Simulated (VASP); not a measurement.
# InGaN2 (P3m1) in VASP: single point with LDA

Aim: the single point of InGaN2 with LDA.

Program: VASP 6.6.1. These are calculated values, not measurements. Logs are shortened: lines on timing, memory, paths and dates and some standing lists are left out, and cuts for length are marked.

## 1. Starting point

Symmetry: P3m1, No. 156, trigonal system. The conventional cell has a = 3.399 Å, b = 3.399 Å, c = 5.552 Å, α = 90.00°, β = 90.00°, γ = 120.00°. Around In (site symmetry 3m) lie 4 N at 2.13 to 2.20 Å. Ga (site symmetry 3m) is surrounded by 4 N at 1.94 to 2.05 Å. Around N (site symmetry 3m) lie 1 Ga at 1.94 Å and 3 In at 2.13 Å. N (site symmetry 3m) has 3 Ga at 2.05 Å and 1 In at 2.20 Å as nearest neighbours.

The cell comes from a database or a generator and needn't be the stable form of this composition.

## 2. Single point, LDA

INCAR

```
PREC = Accurate
ENCUT = 520
EDIFF = 1E-6
ISMEAR = 0
SIGMA = 0.01
LREAL = F
LASPH = T
NELM = 100
ALGO = Normal
ISIF = 2
LWAVE = F
LCHARG = T
LELF = T
LVHAR = T
NBANDS = 26
LUSENCCL = F
```

KPOINTS

```
Automatic mesh
0
Gamma
  3 3 2
```

POSCAR

```
InGaN2
1.0
    3.3992882054      0.0000000000      0.0000000000
   -1.6996441027      2.9438699407      0.0000000000
    0.0000000000      0.0000000000      5.5516130000
In Ga N
1 1 2
Direct
    0.0000000000      0.0000000000      0.9984020000
    0.6666666667      0.3333333333      0.4953560000
    0.6666666667      0.3333333333      0.1456170000
    0.0000000000      0.0000000000      0.6022240000
```

Potentials or basis: VASP PAW LDA potentials, release 64 (In_d, Ga_d, N).

Run with:

```console
> cat potpaw_LDA.64/In_d/POTCAR potpaw_LDA.64/Ga_d/POTCAR potpaw_LDA.64/N/POTCAR > POTCAR
> mpirun -np 1 vasp_std > vasp.out
```

OUTCAR:

```text
PREC = Accurate
   ENCUT = 520
   EDIFF = 1E-6
   ISMEAR = 0
   LREAL = F
   LASPH = T
   NELM = 100
   ISIF = 2

 ion  position               nearest neighbor table
   1  0.000  0.000  0.998-   3 2.13   3 2.13   3 2.13   4 2.20   2 3.39   2 3.39   2 3.39   2 3.41
                             2 3.41   2 3.41
   2  0.667  0.333  0.495-   3 1.94   4 2.05   4 2.05   4 2.05   1 3.39   1 3.39   1 3.39   1 3.41
                             1 3.41   1 3.41
   3  0.667  0.333  0.146-   2 1.94   1 2.13   1 2.13   1 2.13
   4  0.000  0.000  0.602-   2 2.05   2 2.05   2 2.05   1 2.20

  LATTYP: Found a hexagonal cell.
 ALAT       =     3.3992882054
 C/A-ratio  =     1.6331692591

  Lattice vectors:

 A1 = (   3.3992882054,   0.0000000000,   0.0000000000)
 A2 = (  -1.6996441027,   2.9438699407,   0.0000000000)
 A3 = (   0.0000000000,   0.0000000000,   5.5516130000)

Analysis of symmetry for initial positions (statically):
=====================================================================
 Subroutine PRICEL returns:
 Original cell was already a primitive cell.

 Routine SETGRP: Setting up the symmetry group for a
 hexagonal supercell.

 Subroutine GETGRP returns: Found  6 space group operations
 (whereof  6 operations were pure point group operations)
 out of a pool of 24 trial point group operations.

The static configuration has the point symmetry C_3v.

Analysis of symmetry for dynamics (positions and initial velocities):
=====================================================================
 Subroutine PRICEL returns:
 Original cell was already a primitive cell.

 Routine SETGRP: Setting up the symmetry group for a
 hexagonal supercell.

 Subroutine GETGRP returns: Found  6 space group operations
 (whereof  6 operations were pure point group operations)
 out of a pool of 24 trial point group operations.

The dynamic configuration has the point symmetry C_3v.

 Subroutine INISYM returns: Found  6 space group operations
 (whereof  6 operations are pure point group operations),
 and found     1 'primitive' translations

----------------------------------------------------------------------------------------

                                     Primitive cell

  volume of cell :      55.5553

  direct lattice vectors                    reciprocal lattice vectors
[... 70 lines left out ...]
   ENCUT  =  520.0 eV  38.22 Ry    6.18 a.u.   6.32  6.32 10.32*2*pi/ulx,y,z
   NELM   =    100;   NELMIN=  2; NELMDL= -5     # of ELM steps
   EDIFF  = 0.1E-05   stopping-criterion for ELM
   LREAL  =      F    real-space projection
   EDIFFG = 0.1E-04   stopping-criterion for IOM
   NSW    =      0    number of steps for IOM
   IBRION =     -1    ionic relax: 0-MD 1-quasi-New 2-CG
   NFREE  =      0    steps in history (QN), initial steepest desc. (CG)
   ISIF   =      2    stress and relaxation
   ISYM   =      2    0-nonsym 1-usesym 2-fastsym
   POTIM  = 0.5000    time-step for ionic-motion
   TEBEG  =    0.0;   TEEND  =   0.0 temperature during run
   PSTRESS=    0.0 pullay stress
   NELECT =      36.0000    total number of electrons
   NUPDOWN=      -1.0000    fix difference up-down
   EMIN   =  10.00;   EMAX   =-10.00  energy-range for DOS
   EFERMI =   0.00;   METHOD = LEGACY
   ISMEAR =     0;   SIGMA  =   0.01  broadening in eV -4-tet -1-fermi 0-gaus
   EFERMI_NEDOS =   21; number of points for ismear=-14 and -15
   IALGO  =     38    algorithm
   IMIX   =      4    mixing-type and parameters
     AMIX     =   0.40;   BMIX     =  1.00
     AMIX_MAG =   1.60;   BMIX_MAG =  1.00
  volume/ion in A,a.u.               =      13.89        93.73
  Fermi-wavevector in a.u.,A,eV,Ry     =   1.416665  2.677108 27.306060  2.006939
  Thomas-Fermi vector in A             =   2.537976
   LORBIT       =      0    0 simple, 1 ext, 2 COOP (PROOUT), +10 PAW based schemes
   GGA     = CA    functional components
   LHFCALC =     F    Hartree Fock is set to
   AEXX    =    0.0000 exact exchange contribution
   IVDW    =     0    specifies the selected vdW correction
   LEPSILON=     F    determine dielectric tensor
   LRPA    =     F    only Hartree local field effects (RPA)
 non-spin polarized calculation
 Gauss-broadening in eV      SIGMA  =   0.01
  energy-cutoff  :      520.00
  volume of cell :       55.56
 maximum number of plane-waves:      1520
 NGX is ok and might be reduce to    28
   NGX = 13   NGY = 13   NGZ = 21

 number of electron      36.0000012 magnetization

 Free energy of the ion-electron system (eV)
  ---------------------------------------------------
  ext. energy  EPLUGINS =         0.00000000
  ---------------------------------------------------
  free energy    TOTEN  =       -25.62690932 eV

  energy without entropy =      -25.62690932  energy(sigma->0) =      -25.62690932

 E-fermi :   5.6504     XC(G=0): -11.3886

 val. band max:        5.5849020319   @ k =   0.0000   0.0000   0.0000
 cond. band min:       5.7563866493   @ k =   0.0000   0.0000   0.0000
 fundamental gap:      0.1714846174
 Fermi energy:         5.6503561834

 k-point     1 :       0.0000    0.0000    0.0000
  band No.  band energies     occupation
      1      -9.4022      2.00000
      2      -9.2324      2.00000
      3      -8.2556      2.00000
      4      -8.2556      2.00000
      5      -8.1293      2.00000
      6      -8.1142      2.00000
[... 163 lines left out ...]
     25      17.0428      0.00000
     26      17.3258      0.00000

------------------------ aborting loop because EDIFF is reached ----------------------------------------

  FORCE on cell =-STRESS in cart. coord.  units (eV):
  Direction    XX          YY          ZZ          XY          YZ          ZX
  --------------------------------------------------------------------------------------
  -------------------------------------------------------------------------------------
  Total       -2.9421739     -2.9421739     -3.4893597      0.0000000     -0.0000000     -0.0000000
  in kB      -84.8502510    -84.8502510   -100.6307093      0.0000000     -0.0000000     -0.0000000
  external PRESSURE =     -90.1104037 kB  Pullay stress =       0.0000000 kB

 VOLUME and BASIS-vectors are now :
 -----------------------------------------------------------------------------
  energy-cutoff  :      520.00
  volume of cell :       55.56
      direct lattice vectors                 reciprocal lattice vectors
     3.399288205  0.000000000  0.000000000     0.294179234  0.169844460 -0.000000000
    -1.699644103  2.943869941  0.000000000     0.000000000  0.339688920  0.000000000
     0.000000000  0.000000000  5.551613000     0.000000000 -0.000000000  0.180127830

 POSITION                                       TOTAL-FORCE (eV/Angst)
 -----------------------------------------------------------------------------------
      0.00000      0.00000      5.54274        -0.000000      0.000000      0.039557
      1.69964      0.98129      2.75002        -0.000000      0.000000     -0.082098
      1.69964      0.98129      0.80841         0.000000      0.000000      0.015207
      0.00000      0.00000      3.34331         0.000000     -0.000000      0.027335
 -----------------------------------------------------------------------------------
    total drift:                                0.000000     -0.000000      0.000059

  FREE ENERGIE OF THE ION-ELECTRON SYSTEM (eV)
  ---------------------------------------------------
  free  energy   TOTEN  =       -25.6269093161 eV

  energy  without entropy=      -25.6269093161  energy(sigma->0) =      -25.62690932
```

OSZICAR:

```text
N       E                     dE             d eps       ncg     rms          rms(c)
DAV:   1     0.316242294536E+03    0.31624E+03   -0.17122E+04   320   0.219E+03
DAV:   2     0.155927532270E+02   -0.30065E+03   -0.28722E+03   328   0.462E+02
DAV:   3    -0.280348037117E+02   -0.43628E+02   -0.42680E+02   374   0.160E+02
DAV:   4    -0.299226311152E+02   -0.18878E+01   -0.18752E+01   370   0.338E+01
DAV:   5    -0.299858250401E+02   -0.63194E-01   -0.63169E-01   422   0.613E+00    0.127E+01
DAV:   6    -0.256914696043E+02    0.42944E+01   -0.12397E+01   528   0.510E+01    0.751E+00
DAV:   7    -0.256957065178E+02   -0.42369E-02   -0.14027E+00   338   0.944E+00    0.289E+00
DAV:   8    -0.256442099884E+02    0.51497E-01   -0.14780E-01   458   0.357E+00    0.105E+00
DAV:   9    -0.256276523440E+02    0.16558E-01   -0.17230E-02   500   0.199E+00    0.301E-01
DAV:  10    -0.256269217069E+02    0.73064E-03   -0.26629E-03   402   0.433E-01    0.167E-01
DAV:  11    -0.256269391446E+02   -0.17438E-04   -0.11593E-03   450   0.282E-01    0.688E-02
DAV:  12    -0.256269072895E+02    0.31855E-04   -0.12495E-04   490   0.124E-01    0.233E-02
DAV:  13    -0.256269094538E+02   -0.21642E-05   -0.29532E-05   340   0.374E-02    0.908E-03
DAV:  14    -0.256269093161E+02    0.13770E-06   -0.10987E-06   218   0.111E-02
   1 F= -.25626909E+02 E0= -.25626909E+02  d E =-.155167E-21
```

stdout:

```text
Offloading initialized ...    1 GPUs detected
 POSCAR found type information on POSCAR InGaN
 POSCAR found :  3 types and       4 ions
 scaLAPACK will be used selectively (only on CPU)
 LDA part: xc-table for (Slater(with rela. corr.)+CA(PZ))
 , standard interpolation
 POSCAR, INCAR and KPOINTS ok, starting setup
 FFT: planning ... GRIDC
 FFT: planning ... GRID_SOFT
 FFT: planning ... GRID
 WAVECAR not read
 entering main loop
```

It took 15 s on 1 × NVIDIA H100 80GB with 1 thread of AMD EPYC 7R13 (Zen 3), shared host; peak memory 1.3 GiB.

What came out:

```yaml
Free_energy: -25.6269 eV
Pressure: -9.0 GPa
Largest_force: 0.082 eV/Å
Band_gap_on_the_k_mesh: 0.17 eV, direct
```

Forces on the atoms (eV/Å):
```
In   0.000  0.000  0.040
Ga   0.000  0.000 -0.082
N    0.000  0.000  0.015
N    0.000  0.000  0.027
```

Caveat: the k mesh is coarse (spacing up to 0.71 Å⁻¹), so the values aren't converged; spin-orbit coupling is left out, which moves the levels of the heavy elements.
